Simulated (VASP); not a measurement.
# CsMg3 (Pmm2) in VASP: a series of runs, part 2 of 2

VASP 6.6.1.

**3. Relaxation of cell and atoms, optB88-vdW**

The input, INCAR:

```
SYSTEM = CsMg3
PREC = Accurate
ENCUT = 600
EDIFF = 1E-7
ISMEAR = -1
SIGMA = 0.05
LREAL = .False.
LASPH = .True.
NELM = 60
ALGO = Normal
ISIF = 3
LWAVE = .False.
LCHARG = .False.
GGA = BO
LUSE_VDW = .True.
AGGAC = 0.0
PARAM1 = 0.1833333333
PARAM2 = 0.22
IBRION = 2
NSW = 60
EDIFFG = -0.02
```

The input, KPOINTS:

```
Automatic mesh
0
Gamma
  5 5 3
  0 0 0
```

The input, POSCAR:

```
CsMg3
1.0
    3.7526040000      0.0000000000      0.0000000000
    0.0000000000      4.9007570000      0.0000000000
    0.0000000000      0.0000000000      8.4345170000
Cs Mg
1 3
Direct
    0.5000000000      0.0000000000      0.1375930000
    0.5000000000      0.5000000000      0.7490380000
    0.0000000000      0.5000000000      0.4491800000
    0.0000000000      0.0000000000      0.6641890000
```

Potentials or basis: VASP PAW PBE potentials, release 64 (Cs_sv, Mg).

Command:

```bash
$ cat potpaw_PBE.64/Cs_sv/POTCAR potpaw_PBE.64/Mg/POTCAR > POTCAR
$ mpirun -np 1 vasp_std > vasp.out
```

Wall time 16 min (1 thread of Intel Xeon 6975P-C (Granite Rapids), shared host); peak memory 0.71 GiB.

It converged, with:

```yaml
Free_energy: 2.8866 eV
Relaxed_volume: 37.32 Å³/atom
Relaxed_cell: a = 3.653 Å, b = 5.094 Å, c = 8.023 Å, α = 90.00°, β = 90.00°, γ = 90.00°
Space_group_after_relaxing_to_0.05_Å: Pmm2 (No. 25)
Energy_gained_by_relaxing: 8.7 meV/atom
Ionic_steps: 14
Pressure_after_relaxing: 0.0 GPa
Largest_force_after_relaxing: 0.005 eV/Å
Band_gap_on_the_k_mesh: none (metal or under the smearing width)
```

Forces on the atoms (eV/Å):
```
Cs   0.000  0.000 -0.004
Mg   0.000  0.000 -0.005
Mg   0.000  0.000  0.005
Mg   0.000  0.000  0.005
```

Stress tensor (GPa, compression positive):
```
-0.04  0.00  0.00
 0.00  0.05  0.00
 0.00  0.00 -0.02
```

The path:
```
step  energy change (eV)  largest force (eV/Å)  pressure (GPa)  volume (Å³)
   1              0.0000                0.0949           -0.25       155.12
   2             -0.0124                0.0716           -0.19       153.77
   3             -0.0243                0.0288           -0.03       150.89
   4             -0.0243                0.0288           -0.02       150.75
   5             -0.0260                0.0264            0.00       150.42
   6             -0.0302                0.0270            0.05       149.41
   7             -0.0305                0.0760            0.20       147.29
   8             -0.0322                0.0443            0.12       148.43
   9             -0.0323                0.0499            0.13       148.22
  10             -0.0332                0.0533           -0.06       149.94
  11             -0.0333                0.0527           -0.02       149.54
  12             -0.0338                0.0401           -0.01       149.49
  13             -0.0344                0.0084            0.00       149.35
  14             -0.0346                0.0051           -0.01       149.30
```

Final structure:
```xyz
4
Lattice="3.6532 0.0000 0.0000 0.0000 5.0940 0.0000 0.0000 0.0000 8.0228" Properties=species:S:1:pos:R:3 pbc="T T T"
Cs    1.8266    0.0000    1.1058
Mg    1.8266    2.5470    6.0403
Mg    0.0000    2.5470    3.5864
Mg    0.0000    0.0000    5.3131
```

Levels at points of the mesh, in eV from the Fermi level:
```tsv
k point	band 5	band 6	band 7	band 8	band 9	band 10	band 11
(0.00, 0.00, 0.00)	-5.46	-2.11	-1.09	-0.11	0.56	1.74	1.89
```

Caveat: the PAW data sets were made with another functional, which shifts forces and pressure a little. The run has no spin-orbit coupling, so splittings on Cs are missing.

**4. Relaxation of cell and atoms, vdW-DF-cx**

INCAR, as its differences from that of step 3:

```diff
@@ -13,7 +13,5 @@
 LCHARG = .False.
-GGA = BO
+GGA = CX
 LUSE_VDW = .True.
 AGGAC = 0.0
-PARAM1 = 0.1833333333
-PARAM2 = 0.22
 IBRION = 2
```

KPOINTS is that of step 3.

POSCAR is that of step 3.

Command:

```bash
$ cat potpaw_PBE.64/Cs_sv/POTCAR potpaw_PBE.64/Mg/POTCAR > POTCAR
$ mpirun -np 1 vasp_std > vasp.out
```

Wall time 16 min (1 thread of Intel Xeon 6975P-C (Granite Rapids), shared host); peak memory 0.71 GiB.

The run converged. Its results:

| Item | Value |
| --- | --- |
| Free energy | 2.3714 eV |
| Relaxed volume | 36.43 Å³/atom |
| Relaxed cell | a = 3.601 Å, b = 5.118 Å, c = 7.906 Å, α = 90.00°, β = 90.00°, γ = 90.00° |
| Space group after relaxing (to 0.05 Å) | Pmm2 (No. 25) |
| Energy gained by relaxing | 13.8 meV/atom |
| Ionic steps | 14 |
| Pressure after relaxing | 0.0 GPa |
| Largest force after relaxing | 0.018 eV/Å |
| Band gap on the k mesh | none (metal or under the smearing width) |

Forces in eV/Å, atoms in the order of the input:
```
Cs   0.000  0.000  0.010
Mg   0.000  0.000  0.011
Mg   0.000  0.000 -0.018
Mg   0.000  0.000 -0.003
```

Stress tensor (GPa, compression positive):
```
-0.02  0.00  0.00
 0.00  0.04  0.00
 0.00  0.00  0.08
```

The path:
| step | energy change (eV) | largest force (eV/Å) | pressure (GPa) | volume (Å³) |
| --- | --- | --- | --- | --- |
| 1 | 0.0000 | 0.0926 | -0.40 | 155.12 |
| 2 | -0.0227 | 0.0771 | -0.29 | 152.96 |
| 3 | -0.0413 | 0.0895 | -0.05 | 149.25 |
| 4 | -0.0415 | 0.0977 | -0.01 | 148.72 |
| 5 | -0.0415 | 0.0956 | -0.01 | 148.85 |
| 6 | -0.0433 | 0.0813 | -0.02 | 148.63 |
| 7 | -0.0473 | 0.0390 | -0.04 | 147.96 |
| 8 | -0.0502 | 0.0838 | -0.06 | 146.56 |
| 9 | -0.0521 | 0.0637 | 0.05 | 145.33 |
| 10 | -0.0523 | 0.0641 | 0.09 | 144.84 |
| 11 | -0.0539 | 0.0521 | 0.01 | 145.60 |
| 12 | -0.0541 | 0.0450 | -0.03 | 146.08 |
| 13 | -0.0549 | 0.0229 | 0.00 | 145.87 |
| 14 | -0.0551 | 0.0175 | 0.03 | 145.71 |

Final structure:
```xyz
4
Lattice="3.6010 0.0000 0.0000 0.0000 5.1181 0.0000 0.0000 0.0000 7.9059" Properties=species:S:1:pos:R:3 pbc="T T T"
Cs    1.8005    0.0000    1.0868
Mg    1.8005    2.5590    5.9895
Mg    0.0000    2.5590    3.5160
Mg    0.0000    0.0000    5.2194
```

Levels at points of the mesh, in eV from the Fermi level:
| k point | band 5 | band 6 | band 7 | band 8 | band 9 | band 10 | band 11 |
| --- | --- | --- | --- | --- | --- | --- | --- |
| (0.00, 0.00, 0.00) | -5.44 | -2.01 | -1.11 | -0.15 | 0.54 | 1.67 | 2.03 |

Caveat: the PAW data sets were made with another functional, which shifts forces and pressure a little.

**5. Overview**

```tsv
level	gap on the mesh (eV)	pressure (GPa)	relaxed volume (Å³/atom)	largest force (eV/Å)
SCAN	none	0.0	37.72	0.02
optB88-vdW	none	0.0	37.32	0.01
vdW-DF-cx	none	0.0	36.43	0.02
```

Alike in all rows: task relaxation of cell and atoms; potentials or basis VASP PAW PBE potentials, release 64 (Cs_sv, Mg); no spin polarisation; cell relaxed; k mesh 5 × 5 × 3; cutoff (eV) 600; smearing fermi-dirac 0.05 eV.

Caveats: the PAW data sets were made with another functional, which shifts forces and pressure a little.

Absolute energies hang on the potentials; compare differences alone.
